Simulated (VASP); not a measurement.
# BiRh (P6_3/mmc) in VASP: a series of runs, part 3 of 3

VASP 6.6.1.

## (5) Single point, r2SCAN

This run uses another cell than the first one, of 22.31 Å³/atom.

Input file POSCAR:

```
BiRh
1.0
    4.2131398609      0.0000000000      0.0000000000
   -2.1065699304      3.6486861492      0.0000000000
    0.0000000000      0.0000000000      5.8061162800
Bi Rh
2 2
Direct
    0.3333333333      0.6666666667      0.2500000000
    0.6666666667      0.3333333333      0.7500000000
    0.0000000000      0.0000000000      0.0000000000
    0.0000000000      0.0000000000      0.5000000000
```

Input file INCAR.step1:

```
ALGO = Normal
EDIFF = 1E-4
ENCUT = 520
GGA = PE
ISMEAR = -1
LASPH = True
LCHARG = False
LREAL = False
LWAVE = True
NBANDS = 38
NELM = 80
PREC = Accurate
SIGMA = 0.1
```

Input file INCAR.step2:

```
ALGO = Normal
EDIFF = 1E-7
ENCUT = 520
ISIF = 2
ISMEAR = -1
ISTART = 1
LASPH = True
LCHARG = True
LELF = True
LMIXTAU = True
LREAL = False
LVHAR = True
LWAVE = False
METAGGA = R2SCAN
NBANDS = 38
NELM = 80
PREC = Accurate
SIGMA = 0.1
```

Input file KPOINTS:

```
k-points
0
Gamma
  9 9 6
```

Potentials or basis: VASP PAW PBE potentials, release 64 (Bi_d, Rh_pv).

Run with:

```
cat potpaw_PBE.64/Bi_d/POTCAR potpaw_PBE.64/Rh_pv/POTCAR > POTCAR
cp INCAR.step1 INCAR
mpirun -np 1 vasp_std > vasp.out
cp INCAR.step2 INCAR
mpirun -np 1 vasp_std > vasp.out
```

OUTCAR:

```text
EDIFF = 1E-7
   ENCUT = 520
   ISIF = 2
   ISMEAR = -1
   ISTART = 1
   LASPH = True
   LREAL = False
   METAGGA = R2SCAN
   NELM = 80
   PREC = Accurate

 ion  position               nearest neighbor table
   1  0.333  0.667  0.250-   3 2.83   4 2.83   3 2.83   4 2.83   3 2.83   4 2.83   2 3.79   2 3.79
                             2 3.79   2 3.79   2 3.79   2 3.79
   2  0.667  0.333  0.750-   3 2.83   4 2.83   3 2.83   4 2.83   3 2.83   4 2.83   1 3.79   1 3.79
                             1 3.79   1 3.79   1 3.79   1 3.79
   3  0.000  0.000  0.000-   1 2.83   2 2.83   1 2.83   2 2.83   2 2.83   1 2.83   4 2.90   4 2.90

   4  0.000  0.000  0.500-   1 2.83   2 2.83   1 2.83   2 2.83   2 2.83   1 2.83   3 2.90   3 2.90

  LATTYP: Found a hexagonal cell.
 ALAT       =     4.2131398609
 C/A-ratio  =     1.3780972082

  Lattice vectors:

 A1 = (   4.2131398609,   0.0000000000,   0.0000000000)
 A2 = (  -2.1065699304,   3.6486861492,   0.0000000000)
 A3 = (   0.0000000000,   0.0000000000,   5.8061162800)

Analysis of symmetry for initial positions (statically):
=====================================================================
 Subroutine PRICEL returns:
 Original cell was already a primitive cell.

 Routine SETGRP: Setting up the symmetry group for a
 hexagonal supercell.

 Subroutine GETGRP returns: Found 24 space group operations
 (whereof 12 operations were pure point group operations)
 out of a pool of 24 trial point group operations.

The static configuration has the point symmetry D_3d.
 The point group associated with its full space group is D_6h.

Analysis of symmetry for dynamics (positions and initial velocities):
=====================================================================
 Subroutine PRICEL returns:
 Original cell was already a primitive cell.

 Routine SETGRP: Setting up the symmetry group for a
 hexagonal supercell.
[... 126 lines left out ...]
   EFERMI_NEDOS =   21; number of points for ismear=-14 and -15
   IALGO  =     38    algorithm
   IMIX   =      4    mixing-type and parameters
     AMIX     =   0.40;   BMIX     =  1.00
     AMIX_MAG =   1.60;   BMIX_MAG =  1.00
  volume/ion in A,a.u.               =      22.31       150.58
  Fermi-wavevector in a.u.,A,eV,Ry     =   1.434110  2.710075 27.982725  2.056672
  Thomas-Fermi vector in A             =   2.553555
   LORBIT       =      0    0 simple, 1 ext, 2 COOP (PROOUT), +10 PAW based schemes
   METAGGA = R2SCAN    functional components
   LHFCALC =     F    Hartree Fock is set to
   AEXX    =    0.0000 exact exchange contribution
   IVDW    =     0    specifies the selected vdW correction
   LEPSILON=     F    determine dielectric tensor
   LRPA    =     F    only Hartree local field effects (RPA)
 non-spin polarized calculation
  energy-cutoff  :      520.00
  volume of cell :       89.25
 maximum number of plane-waves:      2428
 NGX is ok and might be reduce to    32
   NGX = 15   NGY = 15   NGZ = 21

 number of electron      60.0000000 magnetization

 Free energy of the ion-electron system (eV)
  ---------------------------------------------------
  ext. energy  EPLUGINS =         0.00000000
  ---------------------------------------------------
  free energy    TOTEN  =      -165.95709331 eV

  energy without entropy =     -165.87250810  energy(sigma->0) =     -165.91480070

 E-fermi :   8.6846     XC(G=0): -12.2733

 val. band max:        8.6763276660   @ k =   0.2222   0.1111   0.1667
 cond. band min:       8.7082827739   @ k =   0.3333   0.0000   0.1667
 fundamental gap:      0.0319551080
 Fermi energy:         8.6846330311

 k-point     1 :       0.0000    0.0000    0.0000
  band No.  band energies     occupation
      1     -38.7206      2.00000
      2     -38.5401      2.00000
      3     -38.5400      2.00000
      4     -38.5235      2.00000
      5     -38.5201      2.00000
      6     -38.5201      2.00000
[... 973 lines left out ...]
     37      18.2064      0.00000
     38      18.2064      0.00000

 [... further k-points ...]

------------------------ aborting loop because EDIFF is reached ----------------------------------------

  FORCE on cell =-STRESS in cart. coord.  units (eV):
  Direction    XX          YY          ZZ          XY          YZ          ZX
  --------------------------------------------------------------------------------------
  -------------------------------------------------------------------------------------
  Total       -3.3000036     -3.3000036     -3.4985084     -0.0000000      0.0000000      0.0000000
  in kB      -59.2375224    -59.2375224    -62.8008304     -0.0000000      0.0000000      0.0000000
  external PRESSURE =     -60.4252918 kB  Pullay stress =       0.0000000 kB

 VOLUME and BASIS-vectors are now :
 -----------------------------------------------------------------------------
  energy-cutoff  :      520.00
  volume of cell :       89.25
      direct lattice vectors                 reciprocal lattice vectors
     4.213139861  0.000000000  0.000000000     0.237352671  0.137035629  0.000000000
    -2.106569930  3.648686149  0.000000000     0.000000000  0.274071257  0.000000000
     0.000000000  0.000000000  5.806116280     0.000000000  0.000000000  0.172232169

 POSITION                                       TOTAL-FORCE (eV/Angst)
 -----------------------------------------------------------------------------------
     -0.00000      2.43246      1.45153         0.000000      0.000000     -0.000000
      2.10657      1.21623      4.35459        -0.000000      0.000000      0.000000
      0.00000      0.00000      0.00000        -0.000000      0.000000      0.000000
      0.00000      0.00000      2.90306        -0.000000      0.000000      0.000000
 -----------------------------------------------------------------------------------
    total drift:                               -0.000000      0.000000      0.000000

  FREE ENERGIE OF THE ION-ELECTRON SYSTEM (eV)
  ---------------------------------------------------
  free  energy   TOTEN  =      -165.9570933063 eV

  energy  without entropy=     -165.8725081010  energy(sigma->0) =     -165.91480070
```

OUTCAR.step1:

```text
EDIFF = 1E-4
   ENCUT = 520
   GGA = PE
   ISMEAR = -1
   LASPH = True
   LREAL = False
[... 1217 lines left out ...]
      2.10657      1.21623      4.35459        -0.000000      0.000000      0.000000
      0.00000      0.00000      0.00000         0.000000     -0.000000     -0.000000
      0.00000      0.00000      2.90306         0.000000     -0.000000     -0.000000
 -----------------------------------------------------------------------------------
    total drift:                               -0.000000      0.000000      0.000000

  FREE ENERGIE OF THE ION-ELECTRON SYSTEM (eV)
  ---------------------------------------------------
  free  energy   TOTEN  =       -22.9065666472 eV

  energy  without entropy=      -22.8145690988  energy(sigma->0) =      -22.86056787
```

OSZICAR.step1:

```text
N       E                     dE             d eps       ncg     rms          rms(c)
DAV:   1     0.782198983306E+03    0.78220E+03   -0.33498E+04  3712   0.199E+03
DAV:   2     0.484111237811E+02   -0.73379E+03   -0.71468E+03  3682   0.596E+02
DAV:   3    -0.202019773268E+02   -0.68613E+02   -0.66023E+02  4078   0.185E+02
DAV:   4    -0.230739090391E+02   -0.28719E+01   -0.28557E+01  4220   0.384E+01
DAV:   5    -0.231987527275E+02   -0.12484E+00   -0.12483E+00  5112   0.809E+00    0.675E+00
DAV:   6    -0.229651156189E+02    0.23364E+00   -0.30359E-01  4538   0.495E+00    0.358E+00
DAV:   7    -0.229082223147E+02    0.56893E-01   -0.19520E-01  4408   0.358E+00    0.616E-01
DAV:   8    -0.229070585828E+02    0.11637E-02   -0.17274E-02  4094   0.107E+00    0.304E-01
DAV:   9    -0.229065606931E+02    0.49789E-03   -0.66095E-03  4232   0.737E-01    0.690E-02
DAV:  10    -0.229065666472E+02   -0.59542E-05   -0.29217E-04  3690   0.168E-01
   1 F= -.22906567E+02 E0= -.22860568E+02  d E =-.919975E-01
```

It took 4.5 min on 1 thread of Intel Xeon 6975P-C (Granite Rapids), shared host; peak memory 0.31 GiB.

Results:

| Property | Result |
| --- | --- |
| Free energy | -165.9571 eV |
| Pressure | -6.0 GPa |
| Band gap on the k mesh | zero (bands 30 and 31 overlap by 2.52 eV) |

Stress tensor (GPa, compression positive):
```
-5.92  0.00  0.00
 0.00 -5.92  0.00
 0.00  0.00 -6.28
```

Levels at points of the mesh, in eV from the Fermi level:
```csv
k point,band 27,band 28,band 29,band 30,band 31,band 32,band 33,band 34
"(0.00, 0.00, 0.00)",-0.93,-0.93,1.22,1.22,1.28,3.17,3.71,4.30
"(0.00, 0.00, 0.50)",-1.93,-1.93,-0.29,-0.29,3.23,3.23,3.23,3.23
```

Caveat: the cell stands under tension; the PAW data sets were made with another functional, which shifts forces and pressure a little; spin-orbit coupling is left out, which moves the levels of the heavy elements.

## (6) Overview

| cell | gap on the mesh (eV) | pressure (GPa) |
| --- | --- | --- |
| a = 4.132, b = 4.132, c = 5.694 Å, angles 90.0, 90.0, 120.0°, 4 atoms | none | 0.4 |
| a = 4.159, b = 4.159, c = 5.732 Å, angles 90.0, 90.0, 120.0°, 4 atoms | none | -2.0 |
| a = 4.186, b = 4.186, c = 5.769 Å, angles 90.0, 90.0, 120.0°, 4 atoms | none | -4.2 |
| a = 4.213, b = 4.213, c = 5.806 Å, angles 90.0, 90.0, 120.0°, 4 atoms | none | -6.0 |

Alike in all rows: task single point; level r2SCAN; potentials or basis VASP PAW PBE potentials, release 64 (Bi_d, Rh_pv); no spin polarisation; k mesh 9 × 9 × 6; cutoff (eV) 520; smearing fermi-dirac 0.1 eV.

Caveats: the PAW data sets were made with another functional, which shifts forces and pressure a little; spin-orbit coupling is left out, which moves the levels of the heavy elements; the cell stands under tension (at least some runs).

Absolute energies hang on the potentials; compare differences alone.

The gap in the log of VASP goes by the Fermi energy; the results here count the filled bands.